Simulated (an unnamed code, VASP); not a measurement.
# BeS in two plane-wave programs, part 2 of 2

Aim: how closely do two programs agree when they are given the same cell, functional and k mesh? The structure shown is the end of the unnamed-code relaxation below.

VASP 6.6.1 and the unnamed code.

So far: Starting point; the unnamed code: relaxation, HSE06.

### 3. VASP: single point, HSE06

Level of this step: HSE06; plane waves and PAW (Be, S) (VASP).

The same cell, functional, mesh and smearing now go to VASP, with its own data sets.

Lines of VASP's logs that name or quote its potential files are left out.

The run reads the wave functions of an earlier VASP run, which isn't shown here.

INCAR

```
SYSTEM = BeS
PREC = Accurate
ENCUT = 400
EDIFF = 1E-06
NELM = 100
ISMEAR = 0
SIGMA = 0.02
LREAL = .FALSE.
ALGO = Normal
LHFCALC = .TRUE.
AEXX = 0.25
GGA = PE
HFSCREEN = 0.208
LASPH = .TRUE.
NBANDS = 10
PRECFOCK = Fast
LORBIT = 11
LWAVE = .FALSE.
LCHARG = .FALSE.
KPAR = 8
ISIF = 2
```

POSCAR

```
BeS
1.0
    0.0000000000      2.4266771890      2.4266771890
    2.4266771890      0.0000000000      2.4266771890
    2.4266771890      2.4266771890      0.0000000000
Be S
1 1
Direct
    0.0000000000      0.0000000000      0.0000000000
    0.2500000000      0.2500000000      0.2500000000
```

KPOINTS

```
Automatic mesh
0
Gamma
6 6 6
0 0 0
```

The projector-augmented-wave data sets are Be and S (PBE family, release 64).

On the command line:

```
> mpirun -np 8 vasp_std
```

Numbers of over 12 decimals in the logs are rounded to 6 here.

Output:

```text
[banner, memory and clock lines left out]
running    8 mpi-ranks, on    1 nodes
 distrk:  each k-point on    1 cores,    8 groups
 distr:  one band on    1 cores,    1 groups

 POSCAR found type information on POSCAR BeS
 POSCAR found :  2 types and       2 ions
|                                                                             |
|           W    W    AA    RRRRR   N    N  II  N    N   GGGG   !!!           |
|           W    W   A  A   R    R  NN   N  II  NN   N  G    G  !!!           |
|           W    W  A    A  R    R  N N  N  II  N N  N  G       !!!           |
|           W WW W  AAAAAA  RRRRR   N  N N  II  N  N N  G  GGG   !            |
|           WW  WW  A    A  R   R   N   NN  II  N   NN  G    G                |
|           W    W  A    A  R    R  N    N  II  N    N   GGGG   !!!           |
|                                                                             |
|     For optimal performance we recommend to set                             |
|       NCORE = 2 up to number-of-cores-per-socket                            |
|     NCORE specifies how many cores store one orbital (NPAR=cpu/NCORE).      |
|     This setting can greatly improve the performance of VASP for DFT.       |
|     The default, NCORE=1 might be grossly inefficient on modern             |
|     multi-core architectures or massively parallel machines. Do your        |
|     Unfortunately you need to use the default for GW and RPA                |
|     calculations (for HF NCORE is supported but not extensively tested      |
|     yet).                                                                   |
|                                                                             |

 LDA part: xc-table for (Slater+PW92), standard interpolation
 found WAVECAR, reading the header
 POSCAR, INCAR and KPOINTS ok, starting setup
 FFT: planning ... GRIDC
 FFT: planning ... GRID_SOFT
 FFT: planning ... GRID
 reading WAVECAR
 the WAVECAR file was read successfully
 initial charge from wavefunction
 entering main loop
       N       E                     dE             d eps       ncg     rms          rms(c)
DAV:   1    -0.113857761024E+02   -0.11386E+02   -0.17749E-01   344   0.315E+00    0.970E-01
DAV:   2    -0.113867360477E+02   -0.95995E-03   -0.26399E-03   382   0.364E-01    0.719E-01
DAV:   3    -0.113864931940E+02    0.24285E-03   -0.17849E-04   392   0.876E-02    0.412E-01
DAV:   4    -0.113864145738E+02    0.78620E-04   -0.52653E-05   370   0.463E-02    0.229E-01
DAV:   5    -0.113863890039E+02    0.25570E-04   -0.12887E-05   406   0.247E-02    0.123E-01
DAV:   6    -0.113863803239E+02    0.86800E-05   -0.34674E-06   392   0.141E-02    0.640E-02
DAV:   7    -0.113863773165E+02    0.30073E-05   -0.11504E-06   326   0.843E-03    0.324E-02
DAV:   8    -0.113863763376E+02    0.97896E-06   -0.36541E-07   182   0.492E-03
   1 F= -.11386376E+02 E0= -.11386376E+02  d E =-.315557E-41
```

From OUTCAR (step 3):

```text
ion  position               nearest neighbor table
   1  0.000  0.000  0.000-   2 2.10   2 2.10   2 2.10   2 2.10
   2  0.250  0.250  0.250-   1 2.10   1 2.10   1 2.10   1 2.10

  LATTYP: Found a face centered cubic cell.
 ALAT       =     4.8533543780

 Subroutine GETGRP returns: Found 24 space group operations
 (whereof 24 operations were pure point group operations)

The static configuration has the point symmetry T_d .

 Found     16 irreducible k-points:

   k-points           NKPTS =     16   k-points in BZ     NKDIM =    216   number of bands    NBANDS=     10

   dimension x,y,z NGX =    24 NGY =   24 NGZ =   24
   dimension x,y,z NGXF=    48 NGYF=   48 NGZF=   48

   ENCUT  =  400.0 eV  29.40 Ry    5.42 a.u.   5.60  5.60  5.60*2*pi/ulx,y,z

   NELECT =       8.0000    total number of electrons

 k-points in reciprocal lattice and weights: Automatic mesh
   0.00000000  0.00000000  0.00000000       0.005
   0.16666667  0.00000000  0.00000000       0.037
   0.33333333  0.00000000  0.00000000       0.037
   0.50000000  0.00000000  0.00000000       0.019
   0.16666667  0.16666667  0.00000000       0.028
   0.33333333  0.16666667  0.00000000       0.111
   0.50000000  0.16666667  0.00000000       0.111
  -0.33333333  0.16666667  0.00000000       0.111
  -0.16666667  0.16666667  0.00000000       0.056
[...]
-0.33333333  0.33333333  0.16666667       0.111
  -0.33333333  0.50000000  0.16666667       0.056

  exchange ACFDT corr.  =         0.00000000  see jH, gK, PRB 81, 115126

 average (electrostatic) potential at core
       1 -32.5825       2 -82.6366

 E-fermi :   3.6865

 k-point     1 :       0.0000    0.0000    0.0000
  band No.  band energies     occupation
      1     -11.5717      2.00000
      2       3.5002      2.00000
      3       3.5002      2.00000
      4       3.5002      2.00000
      5      10.3652      0.00000
      6      10.3652      0.00000
      7      10.3652      0.00000
      8      10.5452      0.00000
      9      17.7663      0.00000
    ...

 k-point     2 :       0.1667    0.0000    0.0000
  band No.  band energies     occupation
      1     -11.2300      2.00000
      2       1.4700      2.00000
      3       3.1537      2.00000
      4       3.1537      2.00000
      5      10.2423      0.00000
      6      10.9664      0.00000
      7      10.9664      0.00000
      8      12.6553      0.00000
      9      16.7671      0.00000
    ...

 k-point     3 :       0.3333    0.0000    0.0000
  band No.  band energies     occupation
      1     -10.3764      2.00000
      2      -1.4792      2.00000
      3       2.6059      2.00000
      4       2.6060      2.00000
      5      10.1486      0.00000
      6      11.3945      0.00000
      7      11.3945      0.00000
      8      15.2909      0.00000
      9      17.5793      0.00000
    ...

  Total       -0.0253747     -0.0253747     -0.0253747      0.0000000      0.0000000     -0.0000000
  in kB       -1.4224779     -1.4224779     -1.4224779      0.0000000      0.0000000     -0.0000000
  external PRESSURE =      -1.4224779 kB  Pullay stress =       0.0000000 kB

  energy-cutoff  :      400.00
  volume of cell :       28.58
      direct lattice vectors                 reciprocal lattice vectors
     0.000000000  2.426677189  2.426677189    -0.206043063  0.206043063  0.206043063
     2.426677189  0.000000000  2.426677189     0.206043063 -0.206043063  0.206043063
     2.426677189  2.426677189  0.000000000     0.206043063  0.206043063 -0.206043063

 POSITION                                       TOTAL-FORCE (eV/Angst)
 -----------------------------------------------------------------------------------
      0.00000      0.00000      0.00000         0.000000     -0.000000     -0.000000
      1.21334      1.21334      1.21334        -0.000000      0.000000      0.000000
 -----------------------------------------------------------------------------------
    total drift:                                0.000001      0.000000      0.000000

  FREE ENERGIE OF THE ION-ELECTRON SYSTEM (eV)
  ---------------------------------------------------
  free  energy   TOTEN  =       -11.3863763376 eV

  energy  without entropy=      -11.3863763376  energy(sigma->0) =      -11.38637634

 total charge
# of ion       s       p       d       tot
------------------------------------------
    1        0.385   0.652   0.000   1.036
    2        1.300   2.548   0.000   3.849
--------------------------------------------------
tot          1.685   3.200   0.000   4.885

[... 3 further parts left out ...]
```

The run ends at a pressure of -0.14 GPa.

### 4. Differences

Known differences besides the potentials themselves: exact exchange at q = 0 is treated differently, which shows on coarse meshes; VASP keeps PBE cores, the unnamed code makes them for the functional; the cutoff is 420 eV in the unnamed code and 400 eV in VASP; the unnamed code's pressure holds a Pulay correction, VASP's none; VASP takes a coarser grid for exact exchange (PRECFOCK = Fast). Total energies have different zeros and are not compared.

The two programs side by side:

```csv
quantity,unnamed code,VASP,difference
pressure (GPa),0.00,-0.14,+0.14
gap on the k mesh (eV),4.064,4.054,+0.010
```

A gap on the mesh is an upper bound, since the band edges may lie between its points.

### 5. Summary of results

```json
{"difference in gap on the k mesh (single point, HSE06)": "0.010 eV"}
```

**Reading.** The difference in gap on the k mesh is 0.010 eV (single point, HSE06), within the 0.08 eV picked in this series as the mark of a large difference. 1 further pair of this series is not shown here. Such differences can come from data sets, numerical settings and the points named under the comparisons, not from the functional's error against experiment.

[Lines on the potential files, build, host, timing and source positions are cut from VASP's logs without a mark.]

[Logs are printed without paths, hosts, clocks, repeated set-up lines and the standing remarks that a program may print on its own settings, such as how far it seeks lower states.]

[Hosts, paths, dates, database ids (printed as entryN), source tags and the programs' standing remarks are cut or masked in the printed files.]

[VASP runs that did not converge can be left out without a line of their own.]
